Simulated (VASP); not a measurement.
# GaAs (F-43m) in VASP: further runs, part 2 of 3

VASP 6.6.1. The steps go on from the part before.

## 3. Xc static, LDA (VWN5) (EDIFF = 1e-06; last atom moved by 0.05 Å along a1+a2+a3)

POSCAR.step1 reads:

```
GaAs
1.0
    0.0000000000      2.8548404342      2.8548404342
    2.8548404342      0.0000000000      2.8548404342
    2.8548404342      2.8548404342      0.0000000000
As Ga
1 1
Direct
    0.7500000000      0.7500000000      0.7500000000
    0.0000000000      0.0000000000      0.0000000000
```

POSCAR.step2 reads:

```
GaAs
1.0
    0.0000000000      2.8268500000      2.8268500000
    2.8268500000      0.0000000000      2.8268500000
    2.8268500000      2.8268500000      0.0000000000
As Ga
1 1
Direct
    0.7500000000      0.7500000000      0.7500000000
    0.0051059500      0.0051059500      0.0051059500
```

INCAR reads:

```
SYSTEM = GaAs
PREC = Normal
ENCUT = 520
EDIFF = 1E-6
ISMEAR = 0
SIGMA = 0.02
LREAL = .False.
LASPH = .False.
GGA_COMPAT = .False.
ALGO = Normal
NELM = 150
ISIF = 2
LWAVE = .False.
LCHARG = .False.
GGA = VW
NBANDS = 16
KPAR = 2
```

KPOINTS reads:

```
Automatic mesh
0
Gamma
  7 7 7
  0 0 0
```

Potentials or basis: VASP PAW LDA potentials, release 64 (As, Ga_d).

Started as:

```sh
$ cat potpaw_LDA.64/As/POTCAR potpaw_LDA.64/Ga_d/POTCAR > POTCAR
$ cp POSCAR.step1 POSCAR
$ mpirun -np 2 vasp_std > vasp.out
$ rm WAVECAR CHG
$ cp POSCAR.step2 POSCAR
$ mpirun -np 2 vasp_std > vasp.out
```

OUTCAR:

```text
SYSTEM = GaAs
   PREC = Normal
   ENCUT = 520
   EDIFF = 1E-6
   ISMEAR = 0
   LREAL = .False.
   LASPH = .False.
   NELM = 150
   ISIF = 2
   GGA = VW

 Found     44 irreducible k-points:

 Following reciprocal coordinates:
            Coordinates               Weight
  0.000000  0.000000  0.000000      1.000000
  0.142857  0.000000  0.000000      6.000000
  0.142857  0.142857  0.142857      2.000000
  0.285714  0.000000  0.000000      6.000000
  0.285714  0.285714  0.285714      2.000000
  0.428571  0.000000  0.000000      6.000000
   k-points           NKPTS =     44   k-points in BZ     NKDIM =     44   number of bands    NBANDS=     16
   number of dos      NEDOS =    301   number of ions     NIONS =      2
   total plane-waves  NPLWV =  13824
   dimension x,y,z NGX =    24 NGY =   24 NGZ =   24
   dimension x,y,z NGXF=    48 NGYF=   48 NGZF=   48
   ions per type =               1   1
   NGX,Y,Z   is equivalent  to a cutoff of   9.98,  9.98,  9.98 a.u.
   NGXF,Y,Z  is equivalent  to a cutoff of  19.96, 19.96, 19.96 a.u.
 SYSTEM =  GaAs
   PREC   = normal    normal or accurate (medium, high low for compatibility)
   ISTART =      0    job   : 0-new  1-cont  2-samecut
   ICHARG =      2    charge: 1-file 2-atom 10-const
   ISPIN  =      1    spin polarized calculation?
   LNONCOLLINEAR =      F non collinear calculations
   LSORBIT =      F    spin-orbit coupling
   LASPH  =      F    aspherical Exc in radial PAW
   ENCUT  =  520.0 eV  38.22 Ry    6.18 a.u.   7.43  7.43  7.43*2*pi/ulx,y,z
   NELM   =    150;   NELMIN=  2; NELMDL= -5     # of ELM steps
   EDIFF  = 0.1E-05   stopping-criterion for ELM
   LREAL  =      F    real-space projection
   EDIFFG = 0.1E-04   stopping-criterion for IOM
   NSW    =      0    number of steps for IOM
   IBRION =     -1    ionic relax: 0-MD 1-quasi-New 2-CG
   NFREE  =      0    steps in history (QN), initial steepest desc. (CG)
   ISIF   =      2    stress and relaxation
   ISYM   =      2    0-nonsym 1-usesym 2-fastsym
   POTIM  = 0.5000    time-step for ionic-motion
   TEBEG  =    0.0;   TEEND  =   0.0 temperature during run

   SCALEE = 1.0000    scale energy and forces
   PSTRESS=    0.0 pullay stress
   NELECT =      18.0000    total number of electrons
   NUPDOWN=      -1.0000    fix difference up-down
   EMIN   =  10.00;   EMAX   =-10.00  energy-range for DOS
   EFERMI =   0.00;   METHOD = LEGACY
   ISMEAR =     0;   SIGMA  =   0.02  broadening in eV -4-tet -1-fermi 0-gaus
   EFERMI_NEDOS =   21; number of points for ismear=-14 and -15
   IALGO  =     38    algorithm
   IMIX   =      4    mixing-type and parameters
     AMIX     =   0.40;   BMIX     =  1.00
     AMIX_MAG =   1.60;   BMIX_MAG =  1.00
  volume/ion in A,a.u.               =      22.59       152.44
  Fermi-wavevector in a.u.,A,eV,Ry     =   1.204628  2.276417 19.743799  1.451128
  Thomas-Fermi vector in A             =   2.340347
   LORBIT       =      0    0 simple, 1 ext, 2 COOP (PROOUT), +10 PAW based schemes
   GGA     = VW    functional components
   LHFCALC =     F    Hartree Fock is set to
   AEXX    =    0.0000 exact exchange contribution
   IVDW    =     0    specifies the selected vdW correction
   LEPSILON=     F    determine dielectric tensor
   LRPA    =     F    only Hartree local field effects (RPA)

   CSHIFT  =0.1000    complex shift for real part using Kramers Kronig

   OMEGAMAX=  -1.0    maximum frequency
 non-spin polarized calculation
 Gauss-broadening in eV      SIGMA  =   0.02
  energy-cutoff  :      520.00
  volume of cell :       45.18
 maximum number of plane-waves:      1243
   NGX = 15   NGY = 15   NGZ = 15

 number of electron      17.9999996 magnetization

 Free energy of the ion-electron system (eV)
  ---------------------------------------------------
  ext. energy  EPLUGINS =         0.00000000
  ---------------------------------------------------
  free energy    TOTEN  =        -9.51598653 eV

  energy without entropy =       -9.51598652  energy(sigma->0) =       -9.51598652

 E-fermi :   4.0184     XC(G=0):  -9.9044

 val. band max:        3.9611358206   @ k =   0.0000   0.0000   0.0000
 cond. band min:       4.0757083386   @ k =   0.0000   0.0000   0.0000
 fundamental gap:      0.1145725180
 Fermi energy:         4.0184220087

 k-point     1 :       0.0000    0.0000    0.0000
  band No.  band energies     occupation
      1     -11.1641      2.00000
      2     -11.1641      2.00000
      3     -11.1564      2.00000
      4     -11.0832      2.00000
      5     -11.0832      2.00000
      6      -8.9917      2.00000
      7       3.7004      2.00000
      8       3.7004      2.00000
      9       3.9611      1.99995
     10       4.0757      0.00005
     11       7.3571      0.00000
     12       7.5267      0.00000
     13       7.5267      0.00000
     14      11.1214      0.00000
     15      13.9714      0.00000
     16      13.9714      0.00000

 k-point     2 :       0.1429    0.0000    0.0000
  band No.  band energies     occupation
      1     -11.1805      2.00000
      2     -11.1592      2.00000
      3     -11.1516      2.00000
      4     -11.0835      2.00000
      5     -11.0834      2.00000
      6      -8.7549      2.00000
      7       1.3830      2.00000
      8       3.3968      2.00000
      9       3.6288      2.00000
     10       5.2893      0.00000
     11       7.7796      0.00000
     12       7.9938      0.00000
     13       8.0911      0.00000
     14      12.2847      0.00000
     15      12.9317      0.00000
     16      12.9425      0.00000

 k-point     3 :       0.1429    0.1429    0.1429
  band No.  band energies     occupation
      1     -11.1734      2.00000
      2     -11.1600      2.00000
      3     -11.1600      2.00000
      4     -11.0832      2.00000
      5     -11.0832      2.00000
      6      -8.7594      2.00000
      7       1.5612      2.00000
      8       3.4249      2.00000
      9       3.4249      2.00000
     10       5.1973      0.00000
     11       7.9193      0.00000
     12       7.9193      0.00000
     13       8.0768      0.00000
     14      12.2890      0.00000
     15      12.9959      0.00000
     16      12.9959      0.00000

 k-point     4 :       0.2857    0.0000    0.0000
  band No.  band energies     occupation
      1     -11.2128      2.00000
      2     -11.1494      2.00000
      3     -11.1432      2.00000
      4     -11.0828      2.00000
      5     -11.0824      2.00000
      6      -8.1090      2.00000
      7      -1.0250      2.00000
      8       2.8870      2.00000
      9       3.1249      2.00000
     10       5.0196      0.00000
     11       8.2627      0.00000
     12       8.5737      0.00000
     13      10.1687      0.00000
     14      12.4322      0.00000
     15      12.9203      0.00000
     16      13.0245      0.00000

 k-point     5 :       0.2857    0.2857    0.2857
  band No.  band energies     occupation
      1     -11.2074      2.00000
      2     -11.1522      2.00000
      3     -11.1522      2.00000
      4     -11.0820      2.00000
      5     -11.0820      2.00000
      6      -8.1320      2.00000
      7      -0.8250      2.00000
      8       2.9548      2.00000
      9       2.9548      2.00000
     10       4.8658      0.00000
     11       8.3591      0.00000
     12       8.3591      0.00000
     13      10.1952      0.00000
     14      12.3993      0.00000
     15      13.0864      0.00000
     16      13.0864      0.00000

 k-point     6 :       0.4286    0.0000    0.0000
  band No.  band energies     occupation
      1     -11.2362      2.00000
      2     -11.1433      2.00000
      3     -11.1385      2.00000
      4     -11.0806      2.00000
      5     -11.0797      2.00000
      6      -7.3628      2.00000
      7      -2.7052      2.00000
      8       2.5712      2.00000
      9       2.8176      2.00000
     10       4.7120      0.00000
     11       8.2406      0.00000
     12       8.5965      0.00000
     13      11.3909      0.00000
     14      13.2537      0.00000
     15      14.6564      0.00000
     16      14.8086      0.00000

 [... further k-points ...]

------------------------ aborting loop because EDIFF is reached ----------------------------------------

  FORCE on cell =-STRESS in cart. coord.  units (eV):
  Direction    XX          YY          ZZ          XY          YZ          ZX
  --------------------------------------------------------------------------------------
  -------------------------------------------------------------------------------------
  Total       -0.5008838     -0.5008838     -0.5008838     -0.1716296     -0.1716296     -0.1716296
  in kB      -17.7627116    -17.7627116    -17.7627116     -6.0864576     -6.0864576     -6.0864576
  external PRESSURE =     -17.7627116 kB  Pullay stress =       0.0000000 kB

 VOLUME and BASIS-vectors are now :
 -----------------------------------------------------------------------------
  energy-cutoff  :      520.00
  volume of cell :       45.18
      direct lattice vectors                 reciprocal lattice vectors
     0.000000000  2.826850000  2.826850000    -0.176875321  0.176875321  0.176875321
     2.826850000  0.000000000  2.826850000     0.176875321 -0.176875321  0.176875321
     2.826850000  2.826850000  0.000000000     0.176875321  0.176875321 -0.176875321

 POSITION                                       TOTAL-FORCE (eV/Angst)
 -----------------------------------------------------------------------------------
      4.24027      4.24027      4.24027         0.241022      0.241022      0.241022
      0.02887      0.02887      0.02887        -0.241022     -0.241022     -0.241022
 -----------------------------------------------------------------------------------
    total drift:                               -0.000096     -0.000096     -0.000097

  FREE ENERGIE OF THE ION-ELECTRON SYSTEM (eV)
  ---------------------------------------------------
  free  energy   TOTEN  =        -9.5159865332 eV

  energy  without entropy=       -9.5159865152  energy(sigma->0) =       -9.51598652
```

It took 7.9 s on 2 MPI ranks of Intel Xeon 6975P-C (Granite Rapids), shared host; peak memory 0.13 GiB.

Results:

* Free energy: -9.5160 eV
* Pressure: -1.8 GPa
* Largest force: 0.417 eV/Å
* Band gap on the k mesh: 0.11 eV, direct

Forces in eV/Å, atoms in the order of the input:
```
As   0.241  0.241  0.241
Ga  -0.241 -0.241 -0.241
```

Caveat: an odd mesh through Γ misses points on the zone boundary, where band edges often lie.

## 4. Xc static, LDA (VWN5) (EDIFF = 1e-08; last atom moved by 0.05 Å along a1+a2+a3)

POSCAR.step1 is that of step 3.

POSCAR.step2 is that of step 3.

Changes to INCAR since step 3:

```diff
@@ -3,3 +3,3 @@
 ENCUT = 520
-EDIFF = 1E-6
+EDIFF = 1E-8
 ISMEAR = 0
```

KPOINTS is that of step 3.

Potentials or basis: VASP PAW LDA potentials, release 64 (As, Ga_d).

Started as:

```sh
$ cat potpaw_LDA.64/As/POTCAR potpaw_LDA.64/Ga_d/POTCAR > POTCAR
$ cp POSCAR.step1 POSCAR
$ mpirun -np 2 vasp_std > vasp.out
$ rm WAVECAR CHG
$ cp POSCAR.step2 POSCAR
$ mpirun -np 2 vasp_std > vasp.out
```

OUTCAR:

```text
SYSTEM = GaAs
   PREC = Normal
   ENCUT = 520
   EDIFF = 1E-8
   ISMEAR = 0
   LREAL = .False.
   LASPH = .False.
   NELM = 150
   ISIF = 2
   GGA = VW

 Found     44 irreducible k-points:

 Following reciprocal coordinates:
            Coordinates               Weight
  0.000000  0.000000  0.000000      1.000000
  0.142857  0.000000  0.000000      6.000000
  0.142857  0.142857  0.142857      2.000000
  0.285714  0.000000  0.000000      6.000000
  0.285714  0.285714  0.285714      2.000000
  0.428571  0.000000  0.000000      6.000000
   k-points           NKPTS =     44   k-points in BZ     NKDIM =     44   number of bands    NBANDS=     16
   number of dos      NEDOS =    301   number of ions     NIONS =      2
   total plane-waves  NPLWV =  13824
   dimension x,y,z NGX =    24 NGY =   24 NGZ =   24
   dimension x,y,z NGXF=    48 NGYF=   48 NGZF=   48
   ions per type =               1   1
   NGX,Y,Z   is equivalent  to a cutoff of   9.98,  9.98,  9.98 a.u.
   NGXF,Y,Z  is equivalent  to a cutoff of  19.96, 19.96, 19.96 a.u.
 SYSTEM =  GaAs
   PREC   = normal    normal or accurate (medium, high low for compatibility)
   ISTART =      0    job   : 0-new  1-cont  2-samecut
   ICHARG =      2    charge: 1-file 2-atom 10-const
   ISPIN  =      1    spin polarized calculation?
   LNONCOLLINEAR =      F non collinear calculations
   LSORBIT =      F    spin-orbit coupling
   LASPH  =      F    aspherical Exc in radial PAW
   ENCUT  =  520.0 eV  38.22 Ry    6.18 a.u.   7.43  7.43  7.43*2*pi/ulx,y,z
   NELM   =    150;   NELMIN=  2; NELMDL= -5     # of ELM steps
[... 58 lines left out ...]
 cond. band min:       4.0758624276   @ k =   0.0000   0.0000   0.0000
 fundamental gap:      0.1146674476
 Fermi energy:         4.0185295472

 k-point     1 :       0.0000    0.0000    0.0000
  band No.  band energies     occupation
      1     -11.1638      2.00000
      2     -11.1638      2.00000
      3     -11.1562      2.00000
      4     -11.0829      2.00000
      5     -11.0829      2.00000
      6      -8.9917      2.00000
[... 91 lines left out ...]
      3     -11.1382      2.00000
      4     -11.0804      2.00000
      5     -11.0794      2.00000
      6      -7.3627      2.00000
[... 8 lines left out ...]
     15      14.6565      0.00000
     16      14.8086      0.00000

 [... further k-points ...]
[... 5 lines left out ...]
  --------------------------------------------------------------------------------------
  -------------------------------------------------------------------------------------
  Total       -0.5010471     -0.5010471     -0.5010471     -0.1716616     -0.1716616     -0.1716616
  in kB      -17.7685020    -17.7685020    -17.7685020     -6.0875909     -6.0875909     -6.0875909
  external PRESSURE =     -17.7685020 kB  Pullay stress =       0.0000000 kB

 VOLUME and BASIS-vectors are now :
 -----------------------------------------------------------------------------
  energy-cutoff  :      520.00
  volume of cell :       45.18
      direct lattice vectors                 reciprocal lattice vectors
     0.000000000  2.826850000  2.826850000    -0.176875321  0.176875321  0.176875321
     2.826850000  0.000000000  2.826850000     0.176875321 -0.176875321  0.176875321
     2.826850000  2.826850000  0.000000000     0.176875321  0.176875321 -0.176875321

 POSITION                                       TOTAL-FORCE (eV/Angst)
 -----------------------------------------------------------------------------------
      4.24027      4.24027      4.24027         0.241014      0.241014      0.241014
      0.02887      0.02887      0.02887        -0.241014     -0.241014     -0.241014
 -----------------------------------------------------------------------------------
    total drift:                               -0.000071     -0.000071     -0.000072

  FREE ENERGIE OF THE ION-ELECTRON SYSTEM (eV)
  ---------------------------------------------------
  free  energy   TOTEN  =        -9.5159865419 eV

  energy  without entropy=       -9.5159865242  energy(sigma->0) =       -9.51598653
```

OSZICAR.step1:

```text
N       E                     dE             d eps       ncg     rms          rms(c)
DAV:   1     0.845856853075E+02    0.84586E+02   -0.89739E+03   664   0.152E+03
DAV:   2    -0.267495188870E+01   -0.87261E+02   -0.83305E+02   712   0.324E+02
DAV:   3    -0.961357378429E+01   -0.69386E+01   -0.69119E+01   800   0.682E+01
DAV:   4    -0.972214372232E+01   -0.10857E+00   -0.10855E+00   744   0.933E+00
DAV:   5    -0.972377249351E+01   -0.16288E-02   -0.16287E-02   832   0.103E+00    0.279E+00
DAV:   6    -0.954508900624E+01    0.17868E+00   -0.20834E-01   992   0.717E+00    0.161E+00
DAV:   7    -0.950649416785E+01    0.38595E-01   -0.60507E-02   784   0.164E+00    0.504E-01
DAV:   8    -0.950329247115E+01    0.32017E-02   -0.86220E-03   792   0.986E-01    0.954E-02
DAV:   9    -0.950327419798E+01    0.18273E-04   -0.68259E-04   800   0.335E-01    0.386E-02
DAV:  10    -0.950328094719E+01   -0.67492E-05   -0.37539E-05   960   0.578E-02    0.200E-02
DAV:  11    -0.950328614119E+01   -0.51940E-05   -0.67051E-06   744   0.394E-02    0.222E-03
DAV:  12    -0.950328602431E+01    0.11688E-06   -0.47151E-07   920   0.983E-03    0.172E-03
DAV:  13    -0.950328602743E+01   -0.31259E-08   -0.76580E-08   800   0.202E-03
   1 F= -.95032860E+01 E0= -.95032825E+01  d E =-.700548E-05
```

It took 8.5 s on 2 MPI ranks of Intel Xeon 6975P-C (Granite Rapids), shared host; peak memory 0.13 GiB.

Results:

| Item | Value |
| --- | --- |
| Free energy | -9.5160 eV |
| Pressure | -1.8 GPa |
| Largest force | 0.417 eV/Å |
| Band gap on the k mesh | 0.11 eV, direct |

Forces on the atoms (eV/Å):
```
As   0.241  0.241  0.241
Ga  -0.241 -0.241 -0.241
```

Stress tensor (GPa, compression positive):
```
-1.78 -0.61 -0.61
-0.61 -1.78 -0.61
-0.61 -0.61 -1.78
```

Caveat: an odd mesh through Γ misses points on the zone boundary, where band edges often lie.

(Continued in part 3 of 3.)
